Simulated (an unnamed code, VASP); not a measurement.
**CdO (Monteponite): VASP beside the unnamed code**

Wanted: the spread between two codes on one cell, functional and k mesh. The cell is taken from a series of VASP runs on this material, whose earlier steps may have relaxed, scaled or displaced it; both programs get it as it stands.

Main program and level: unnamed code; plane waves, with VASP 6.6.1 beside it; relaxation of cell and atoms at PBEsol.

### Step 1. The structure

Symmetry: Fm-3m, No. 225, cubic system. Conventional cell: a = 4.726 Å, b = 4.726 Å, c = 4.726 Å, α = 90.00°, β = 90.00°, γ = 90.00°. Nearest to Cd lie 6 O at 2.36 Å. Nearest to O lie 6 Cd at 2.36 Å. Farther neighbours and most contacts between anions are not listed.

As a file:

```cif
data_structure
_symmetry_space_group_name_H-M 'Fm-3m'
_symmetry_Int_Tables_number 225
_cell_length_a 4.7264
_cell_length_b 4.7264
_cell_length_c 4.7264
_cell_angle_alpha 90.000
_cell_angle_beta 90.000
_cell_angle_gamma 90.000
_cell_volume 105.58
loop_
_atom_site_label
_atom_site_type_symbol
_atom_site_symmetry_multiplicity
_atom_site_Wyckoff_symbol
_atom_site_fract_x
_atom_site_fract_y
_atom_site_fract_z
_atom_site_occupancy
Cd1 Cd 4 a 0.00000 0.00000 0.00000 1
O1 O 4 b 0.50000 0.00000 0.00000 1
```

### Step 2. VASP: relaxation of cell and atoms, PBEsol

The relaxed volume is the usual yardstick between codes: its relative difference is about their pressure difference at one cell divided by the bulk modulus.

Lines of VASP's logs that name or quote its potential files are left out.

File INCAR:

```
SYSTEM = CdO
PREC = Accurate
ENCUT = 560
EDIFF = 1E-07
NELM = 100
ISMEAR = 0
SIGMA = 0.05
LREAL = .FALSE.
ALGO = Normal
GGA = PS
NBANDS = 15
LORBIT = 11
LWAVE = .FALSE.
LCHARG = .FALSE.
KPAR = 4
IBRION = 2
NSW = 50
ISIF = 3
EDIFFG = -0.002
```

File POSCAR:

```
CdO
1.0
    0.0000000000      2.3631978041      2.3631978041
    2.3631978041      0.0000000000      2.3631978041
    2.3631978041      2.3631978041      0.0000000000
Cd O
1 1
Direct
    0.0000000000      0.0000000000      0.0000000000
    0.5000000000      0.5000000000      0.5000000000
```

File KPOINTS:

```
Automatic mesh
0
Gamma
12 12 12
0 0 0
```

PAW data sets: Cd and O (PBE family, release 64).

Run with:

```sh
$ mpirun -np 4 vasp_std
```

Numbers of over 12 decimals in the logs are rounded to 6 here.

What it wrote:

```text
[banner, memory and clock lines left out]
running    4 mpi-ranks, on    1 nodes
 distrk:  each k-point on    1 cores,    4 groups
 distr:  one band on    1 cores,    1 groups

 POSCAR found type information on POSCAR CdO
 POSCAR found :  2 types and       2 ions
|                                                                             |
|               ----> ADVICE to this user running VASP <----                  |
|                                                                             |
|     You enforced a specific xc type in the INCAR file but a different       |
|     [... a line on the potential file left out ...]
|     I HOPE YOU KNOW WHAT YOU ARE DOING!                                     |
|                                                                             |

 LDA part: xc-table for (Slater+PW92), standard interpolation
 POSCAR, INCAR and KPOINTS ok, starting setup
 FFT: planning ... GRIDC
 FFT: planning ... GRID_SOFT
 FFT: planning ... GRID
 WAVECAR not read
 entering main loop
       N       E                     dE             d eps       ncg     rms          rms(c)
DAV:   1     0.121191421225E+03    0.12119E+03   -0.10976E+04  2272   0.130E+03
DAV:   2    -0.620553458551E+01   -0.12740E+03   -0.11637E+03  2377   0.307E+02
DAV:   3    -0.100676646012E+02   -0.38621E+01   -0.38539E+01  2580   0.594E+01
DAV:   4    -0.100778189391E+02   -0.10154E-01   -0.10154E-01  2629   0.298E+00
DAV:   5    -0.100778469911E+02   -0.28052E-04   -0.28052E-04  2699   0.141E-01    0.969E+00
DAV:   6    -0.858199029828E+01    0.14959E+01   -0.45115E+00  2948   0.382E+01    0.880E+00
DAV:   7    -0.852829639218E+01    0.53694E-01   -0.59977E-01  2230   0.781E+00    0.457E+00
DAV:   8    -0.850687022543E+01    0.21426E-01   -0.11182E-01  2272   0.301E+00    0.637E-01
DAV:   9    -0.850316676863E+01    0.37035E-02   -0.75749E-03  2440   0.889E-01    0.137E-01
DAV:  10    -0.850312437378E+01    0.42395E-04   -0.11751E-03  2293   0.334E-01    0.525E-02
DAV:  11    -0.850314927255E+01   -0.24899E-04   -0.38162E-05  2657   0.637E-02    0.124E-02
DAV:  12    -0.850314744487E+01    0.18277E-05   -0.45455E-06  2725   0.286E-02    0.350E-03
DAV:  13    -0.850314733672E+01    0.10815E-06   -0.26129E-07  2391   0.594E-03    0.113E-03
DAV:  14    -0.850314728254E+01    0.54182E-07   -0.66662E-08  1360   0.248E-03
   1 F= -.85031473E+01 E0= -.85031040E+01  d E =-.850315E+01
 curvature:   0.00 expect dE= 0.000E+00 dE for cont linesearch  0.000E+00
 trial: gam= 0.00000 g(F)=  0.481E-59 g(S)=  0.649E-02 ort = 0.000E+00 (trialstep = 0.100E+01)
 search vector abs. value=  0.649E-02
 bond charge predicted
       N       E                     dE             d eps       ncg     rms          rms(c)
DAV:   1    -0.858658778285E+01   -0.83440E-01   -0.15219E+00  2265   0.168E+01    0.200E+00
DAV:   2    -0.851191942051E+01    0.74668E-01   -0.17047E-01  2279   0.552E+00    0.616E-01
DAV:   3    -0.850520648879E+01    0.67129E-02   -0.13931E-02  2489   0.229E+00    0.641E-01
DAV:   4    -0.850446843342E+01    0.73806E-03   -0.14922E-03  2335   0.387E-01    0.379E-01
DAV:   5    -0.850421199386E+01    0.25644E-03   -0.18406E-04  2286   0.153E-01    0.256E-02
DAV:   6    -0.850421567061E+01   -0.36768E-05   -0.20831E-05  2454   0.490E-02    0.153E-02
DAV:   7    -0.850421545926E+01    0.21135E-06   -0.13099E-06  2328   0.126E-02    0.392E-03
DAV:   8    -0.850421565912E+01   -0.19986E-06   -0.99159E-08  1731   0.354E-03    0.122E-03
DAV:   9    -0.850421565624E+01    0.28861E-08   -0.58945E-09  1178   0.746E-04
   2 F= -.85042157E+01 E0= -.85041728E+01  d E =-.106837E-02
 trial-energy change:   -0.001068  1 .order   -0.000997   -0.006486    0.004492
 step:   0.6002(harm=  0.5908)  dis= 0.00000  next Energy=    -8.505109 (dE=-0.196E-02)
 bond charge predicted
       N       E                     dE             d eps       ncg     rms          rms(c)
DAV:   1    -0.851819284169E+01   -0.13977E-01   -0.24463E-01  2265   0.680E+00    0.818E-01
DAV:   2    -0.850642461635E+01    0.11768E-01   -0.27286E-02  2258   0.217E+00    0.264E-01
DAV:   3    -0.850530455092E+01    0.11201E-02   -0.22718E-03  2503   0.905E-01    0.280E-01
DAV:   4    -0.850516789984E+01    0.13665E-03   -0.24316E-04  2328   0.156E-01    0.166E-01
DAV:   5    -0.850511493118E+01    0.52969E-04   -0.28393E-05  2272   0.627E-02    0.142E-02
DAV:   6    -0.850511442003E+01    0.51115E-06   -0.39388E-06  2461   0.215E-02    0.717E-03
DAV:   7    -0.850511446874E+01   -0.48711E-07   -0.26661E-07  2050   0.564E-03
   3 F= -.85051145E+01 E0= -.85050715E+01  d E =-.196719E-02
 curvature:  -0.30 expect dE=-0.669E-09 dE for cont linesearch -0.669E-09
 trial: gam= 0.00000 g(F)=  0.372E-62 g(S)=  0.227E-08 ort =-0.383E-05 (trialstep = 0.920E+00)
 search vector abs. value=  0.237E-08
 reached required accuracy - stopping structural energy minimisation
```

From OUTCAR (step 2):

```text
ion  position               nearest neighbor table
   1  0.000  0.000  0.000-   2 2.36   2 2.36   2 2.36   2 2.36   2 2.36   2 2.36
   2  0.500  0.500  0.500-   1 2.36   1 2.36   1 2.36   1 2.36   1 2.36   1 2.36

  LATTYP: Found a face centered cubic cell.
 ALAT       =     4.7263956082

 Subroutine GETGRP returns: Found 48 space group operations
 (whereof 48 operations were pure point group operations)

The static configuration has the point symmetry O_h .

 Found     72 irreducible k-points:

   k-points           NKPTS =     72   k-points in BZ     NKDIM =     72   number of bands    NBANDS=     15

   dimension x,y,z NGX =    28 NGY =   28 NGZ =   28
   dimension x,y,z NGXF=    56 NGYF=   56 NGZF=   56

   ENCUT  =  560.0 eV  41.16 Ry    6.42 a.u.   6.45  6.45  6.45*2*pi/ulx,y,z

   NELECT =      18.0000    total number of electrons

 k-points in reciprocal lattice and weights: Automatic mesh
   0.00000000  0.00000000  0.00000000       0.001
   0.08333333  0.00000000  0.00000000       0.005
   0.16666667  0.00000000  0.00000000       0.005
   0.25000000  0.00000000  0.00000000       0.005
   0.33333333  0.00000000  0.00000000       0.005
   0.41666667  0.00000000  0.00000000       0.005
   0.50000000  0.00000000  0.00000000       0.002
   0.08333333  0.08333333  0.00000000       0.003
   0.16666667  0.08333333  0.00000000       0.014
[...]
-0.33333333  0.50000000  0.16666667       0.007
  -0.25000000  0.50000000  0.25000000       0.003

 average (electrostatic) potential at core
       1 -37.6188       2 -72.0585

 E-fermi :   1.8924

 k-point     1 :       0.0000    0.0000    0.0000
  band No.  band energies     occupation
    ...
      6      -4.5073      2.00000
      7       0.4974      2.00000
      8       0.4974      2.00000
      9       0.4974      2.00000
     10       1.3018      2.00000
     11      16.6032      0.00000
     12      18.6947      0.00000
     13      18.6947      0.00000
     14      18.6947      0.00000
     15      19.8427      0.00000

 k-point     2 :       0.0833    0.0000    0.0000
  band No.  band energies     occupation
    ...
      5      -4.5585      2.00000
      6      -4.5585      2.00000
      7      -0.2367      2.00000
      8       0.5957      2.00000
      9       0.5957      2.00000
     10       2.1344      0.00000
     11      15.6779      0.00000
     12      18.0806      0.00000
     13      18.0806      0.00000
     14      18.1500      0.00000
    ...

 k-point     3 :       0.1667    0.0000    0.0000
  band No.  band energies     occupation
    ...
      5      -4.5956      2.00000
      6      -4.5956      2.00000
      7      -1.0725      2.00000
      8       0.8550      2.00000
      9       0.8550      2.00000
     10       3.2776      0.00000
     11      13.7868      0.00000
     12      16.8543      0.00000
     13      16.8543      0.00000
     14      18.1100      0.00000
    ...

  Total        0.0001770      0.0001770      0.0001770      0.0000000      0.0000000     -0.0000000
  in kB        0.0108839      0.0108839      0.0108839      0.0000000      0.0000000     -0.0000000
  external PRESSURE =       0.0108839 kB  Pullay stress =       0.0000000 kB

  energy-cutoff  :      560.00
  volume of cell :       26.05
      direct lattice vectors                 reciprocal lattice vectors
    -0.000000000  2.352955279  2.352955279    -0.212498726  0.212498726  0.212498726
     2.352955279 -0.000000000  2.352955279     0.212498726 -0.212498726  0.212498726
     2.352955279  2.352955279 -0.000000000     0.212498726  0.212498726 -0.212498726

 POSITION                                       TOTAL-FORCE (eV/Angst)
 -----------------------------------------------------------------------------------
      0.00000      0.00000      0.00000         0.000000      0.000000     -0.000000
      2.35296      2.35296      2.35296         0.000000      0.000000      0.000000
 -----------------------------------------------------------------------------------
    total drift:                                0.000000      0.000000      0.000000

  FREE ENERGIE OF THE ION-ELECTRON SYSTEM (eV)
  ---------------------------------------------------
  free  energy   TOTEN  =        -8.5051144687 eV

  energy  without entropy=       -8.5050284564  energy(sigma->0) =       -8.50507146

 reached required accuracy - stopping structural energy minimisation

 total charge
# of ion       s       p       d       tot
------------------------------------------
    1        0.339   0.260   9.646  10.245
    2        1.567   3.335   0.000   4.901
--------------------------------------------------
tot          1.905   3.595   9.646  15.146

[... 3 further parts left out ...]
```

CONTCAR:

```
CdO
   1.00000000000000
    -0.0000000000000000    2.3529552791482287    2.3529552791482287
     2.3529552791482287   -0.0000000000000000    2.3529552791482287
     2.3529552791482287    2.3529552791482287   -0.0000000000000000
  Cd              O
     1     1
Direct
     0.0000000000000000    0.0000000000000000    0.0000000000000000
     0.5000000000000000    0.5000000000000000    0.5000000000000000
```

The PAW data sets were made with PBE, which is usual practice but a small mismatch for other functionals. The run keeps the 48 symmetry operations of its start, so it cannot find a distortion of lower symmetry.

### Step 3. The unnamed code: relaxation of cell and atoms, PBEsol

The unnamed code runs on its default PAW (the set named soft_2) files.

The same cell, functional, mesh and smearing now go to the unnamed code, which takes its cutoff from its data sets.

File input.yaml:

```yaml
crystal:
  lattice:
    - [0.0, 2.3631978041, 2.3631978041]
    - [2.3631978041, 0.0, 2.3631978041]
    - [2.3631978041, 2.3631978041, 0.0]
  atoms:
    - { symbol: Cd, position: [0.0, 0.0, 0.0] }
    - { symbol: O, position: [0.5, 0.5, 0.5] }
hamiltonian:
  xc: pbesol
  pseudopotentials: { kind: paw }
kpoints:
  mp_grid: { grid: [12, 12, 12] }
scf:
  occupations: { method: gaussian, width: 0.05 }
relax:
  f_tol: 0.01
  max_steps: 60
  cell: { stress_tol: 0.05 }
output:
  forces: true
  stress: true
```

Run with:

```sh
$ dft run input.yaml --threads 4 --pin off --max-ram 9216MiB --backend cpu --events-out ev --progress --plain --runs-dir out
```

What it wrote:

```text
Engine: dft, aarch64-unknown-linux-gnu
Pseudopotentials: kind: paw
Pseudopotential: Cd, paw, valence charge 20, recommended cutoff 420 eV (normal), Cd.paw
Pseudopotential: O, paw, valence charge 6, recommended cutoff 420 eV (normal), O.paw
Functional definition: PBEsol
  exchange = pbesol_x
  correlation = pbesol_c
Crystal: 2 atoms, lattice volume = 26.396 Å³
Basis set: ecut = 420 eV, 531 PW (Γ), exchange–correlation on 48×48×48 points (8 copies of the dense FFT grid, shifted against one another)
Bands: 17, of which v1, the nominal top of the filled ones, is band 13 counted from 1 (12 counted from 0)
Symmetry: 48 space group operations
Space group: Fm-3m (ITA 225), of the structure as read, at distance tolerance 3.0e-5 Å
k-points: 72 of 1728
Non-local potential: Cd, projectors of the file, l = 0: 3, l = 1: 2, l = 2: 2, l = 3: 1
Non-local potential: O, projectors of the file, l = 0: 2, l = 1: 2, l = 2: 1
PAW form: soft (Blöchl's): semilocal exchange-correlation on the pseudo side does not see the compensation charge
PAW frozen core: Cd, regenerated for the run's functional, and the local potential with it (the file was generated under x = pbe(κ = 0.804, μ = 0.219515), c = pbe(β = 0.066725))
PAW frozen core: O, regenerated for the run's functional, and the local potential with it (the file was generated under x = pbe(κ = 0.804, μ = 0.219515), c = pbe(β = 0.066725))
PAW one-centre angular grid: Cd, 590 points (default); XC on 64 Gauss nodes
PAW one-centre angular grid: O, 110 points (default); XC on 64 Gauss nodes
Initial density: superposition of atomic densities (neutral atoms: chi_scale 0, normalization atom), corrected by the library's trained network
Initial wavefunctions: pseudopotential atomic-orbital guess
Functional: x = pbesol(κ = 0.804, μ = 0.123457), c = pbesol(β = 0.046)
SCF iter   1: F=—  HF=-8744.493561 eV  |F-HF|=—  |Δ(HF+E_count)|=         —  Δρ=1.63e-2  dr2=5.99e-2  ethr=1.77e-3  ⟨swp⟩=5.1  Hψ=5480  notcnv=0
preconditioner: auto → none  [insulator: Δε(μ)=0.181 eV  Ē_g=15.105 eV  σ=0.050 eV  W_gap=0.92  n_scr=14 (ndim 8)  ℏωp=30.7 eV  f_vac=0.002  D(μ)=0.07/eV (n_scr^D=0)  ε∞_Penn≈5.1]
SCF iter   2: F=—  HF=-8744.480408 eV  |F-HF|=—  |Δ(HF+E_count)|=   1.32e-2  Δρ=5.57e-3  dr2=8.82e-3  ethr=2.30e-4  ⟨swp⟩=2.0  Hψ=2083  notcnv=0
SCF iter   3: F=—  HF=-8744.478469 eV  |F-HF|=—  |Δ(HF+E_count)|=   1.94e-3  Δρ=1.47e-3  dr2=3.54e-4  ethr=3.39e-5  ⟨swp⟩=2.1  Hψ=1651  notcnv=0
SCF iter   4: F=—  HF=-8744.478354 eV  |F-HF|=—  |Δ(HF+E_count)|=   1.15e-4  Δρ=3.98e-4  dr2=2.12e-5  ethr=1.36e-6  ⟨swp⟩=2.7  Hψ=2298  notcnv=0
SCF iter   5: F=—  HF=-8744.478352 eV  |F-HF|=—  |Δ(HF+E_count)|=   1.93e-6  Δρ=2.47e-5  dr2=6.84e-8  ethr=8.14e-8  ⟨swp⟩=2.1  Hψ=1858  notcnv=0
SCF iter   6: F=-8744.478353 eV  HF=-8744.478353 eV  |F-HF|=1.89e-9  |Δ(HF+E_count)|=   3.45e-8  Δρ=5.23e-6  dr2=4.49e-9  ethr=2.63e-10  ⟨swp⟩=2.0  Hψ=4311  notcnv=0
SCF 1 converged in 6 iterations: F = -8744.478353 eV  dr2 = 4.49e-9
  greatest PAW one-centre occupation: 1.000 electrons in one spin orbital (limit 2), on the Cd atom at site 0 (counted from 0), in its partial waves of l = 0
relax step   1: F+E_penalty+E_count = -8744.47835251 eV  Δ(F+E_penalty+E_count) = +0.000e0 eV  max|allowed force component| = 6.870e-30 eV/Å  Δτ_max = 0.0000 Å  P = -3.169 GPa  Ω = 26.396 Å³  (6 SCF iters, dr2 threshold 1.00e-7 eV, accepted)
[...]
relax step   2: F+E_penalty+E_count = -8744.48625305 eV  Δ(F+E_penalty+E_count) = -7.901e-3 eV  max|allowed force component| = 3.846e-30 eV/Å  Δτ_max = 0.0000 Å  P = +0.872 GPa  Ω = 25.663 Å³  energy of the carried Pulay correction = +2.415e-3 eV  (6 SCF iters, dr2 threshold 2.00e-7 eV, accepted)
[...]
relax step   3: F+E_penalty+E_count = -8744.48613939 eV  Δ(F+E_penalty+E_count) = +1.137e-4 eV  max|allowed force component| = 2.695e-29 eV/Å  Δτ_max = 0.0000 Å  P = -0.034 GPa  Ω = 25.818 Å³  energy of the carried Pulay correction = +1.899e-3 eV  (6 SCF iters, dr2 threshold 2.00e-7 eV, accepted)
[...]
relax step   4: F+E_penalty+E_count = -8744.48444305 eV  Δ(F+E_penalty+E_count) = +1.696e-3 eV  max|allowed force component| = 2.577e-29 eV/Å  Δτ_max = 0.0000 Å  P = -0.135 GPa  Ω = 25.818 Å³  stress off target by 1.35e-1 GPa  SCF on the basis re-selected at this cell (its energy is not comparable with the rows above)  (6 SCF iters)
[...]
relax step   5: F+E_penalty+E_count = -8744.48452965 eV  Δ(F+E_penalty+E_count) = -8.660e-5 eV  max|allowed force component| = 3.829e-30 eV/Å  Δτ_max = 0.0000 Å  P = -0.003 GPa  Ω = 25.795 Å³  energy of the carried Pulay correction = +7.665e-5 eV  (6 SCF iters, dr2 threshold 4.55e-8 eV, accepted)
[...]
relax step   6: F+E_penalty+E_count = -8744.48452125 eV  Δ(F+E_penalty+E_count) = +8.395e-6 eV  max|allowed force component| = 5.654e-30 eV/Å  Δτ_max = 0.0000 Å  P = -0.005 GPa  Ω = 25.795 Å³  stress off target by 5.00e-3 GPa  SCF on the basis re-selected at this cell (its energy is not comparable with the rows above)  (6 SCF iters)
basis re-selected at this cell: Δ(F+E_penalty+E_count) = +8.395e-6 eV, ΔP = -0.002 GPa vs the last step (what re-selecting the basis moved, of the pressure what is left beyond the Pulay correction that the steps carried, after the strain that the cell walked since its last selection, with what the two solves' SCF thresholds leave and, on support functions, any second-order correction that the steps lacked; it is no m [...]
SCF converged after 6 iterations
Free energy (F): -8744.484521 eV
Harris-Foulkes:  -8744.484521 eV  (|F-HF|=1.82e-12)
Internal energy: -8744.484436 eV  (E = F + TS)
E sigma→0 (E₀):  -8744.484479 eV
Entropy (-TS):   -0.000085 eV (-0.043 meV/atom)
Fermi energy:    12.702687 eV
--- Per-component energies (eV) ---
  E_band       = -352.015183
  E_kinetic    = 678.923691
  E_local      = -3024.489108  (includes V_loc(G=0)·N_el)
  E_nonlocal   = 87.247152
  E_hartree    = 1399.169135
  E_xc         = -247.833078
  E_vxc        = -313.939920  (∫ρ·V_xc dr)
  E_paw        = -4167.828611  (= ΣΔE_a)
  E_vpaw       = -578.097636  (= ΣTr[D̂ρ^β])
  E_aug_tail   = 0.002369  (compensation charges beyond the density's cutoff)
  E_ewald      = -3470.053233
  E_core_change = 0.377248  (= ΣΔE_core)
  E_smearing   = -0.000085  (= −TS)
  E_closure    = -0.000000  (closes the sum)
  Σ components = -8744.484521   (vs F -8744.484521, Δ=0.00e0)
--- Forces (eV/Å), atoms counted from 1 ---
  atom   1  Cd    -0.00000000     0.00000000     0.00000000
  atom   2  O      0.00000000     0.00000000    -0.00000000
  max |Σ_I F_I| component: 9.73e-30 eV/Å
--- Stress (GPa, compression-positive) ---
       -0.004999       0.000000      -0.000000
        0.000000      -0.004999       0.000000
       -0.000000       0.000000      -0.004999
  P = ⅓ Tr σ = -0.0050 GPa (-0.050 kbar)
--- Relaxed structure (4 steps of the walk, 4 accepted, 2 SCFs on fresh bases) ---
  F+E_penalty+E_count = -8744.48452125 eV   max|allowed force component| = 5.654e-30 eV/Å   (the final SCF, on the basis selected at the relaxed cell)
  cell:  # Å, volume = 25.7947 Å³
    - [0, 2.345131, 2.345131]
    - [2.345131, 0, 2.345131]
    - [2.345131, 2.345131, 0]
  atoms:
    - { symbol: Cd, position: [0, 0, 0] }
    - { symbol: O, position: [0.5, 0.5, 0.5] }
```

The job ended after 3.2 s (4 threads of Arm Neoverse V1, shared host; peak memory 0.32 GiB).

### Step 4. Side by side

Known differences besides the potentials themselves: both relaxations stop at a tolerance, which leaves soft axes loose, and VASP keeps its plane-wave basis; the data sets hold 26 valence electrons in the unnamed code (default PAW (the set named soft_2) files) and 18 in VASP; the cutoff is 420 eV in the unnamed code and 560 eV in VASP; the unnamed code makes its cores anew for this functional, VASP keeps those of its PBE data sets; VASP leaves aspherical gradient terms in its spheres out (LASPH is not set), the unnamed code keeps them; the unnamed code adds a Pulay correction to the stress that steers its cell, VASP none. Total energies have different zeros and are not compared.

Both answers:

```csv
quantity,unnamed code,VASP,difference
volume (Å³),25.79,26.05,-0.99 %
"edge a after relaxation, in the typed setting (Å)",3.317,3.328,-0.33 %
```

The walks stopped with 0.00 GPa left in the unnamed code and 0.00 GPa in VASP; each walk ends within a tolerance, so the volume difference is uncertain by about these residues over the bulk modulus, most in soft cells.

### Step 5. What came out

```json
{
 "difference in volume (relaxation of cell and atoms, PBEsol)": "-0.99 %"
}
```

In words: The difference in volume is -0.99 % (relaxation of cell and atoms, PBEsol), within the 1.2 % picked in this series as the mark of a large difference, as far as the stopping tolerances let one tell. How closely two codes agree says nothing of how well the functional describes the real material.

[Lines on the potential files, build, host, timing and source positions are cut from VASP's logs without a mark.]

[Logs are printed without paths, hosts, clocks, repeated set-up lines and the standing remarks that a program may print on its own settings, such as how far it seeks lower states.]

[Hosts, paths, dates, database ids (printed as entryN), source tags and the programs' standing remarks are cut or masked in the printed files.]
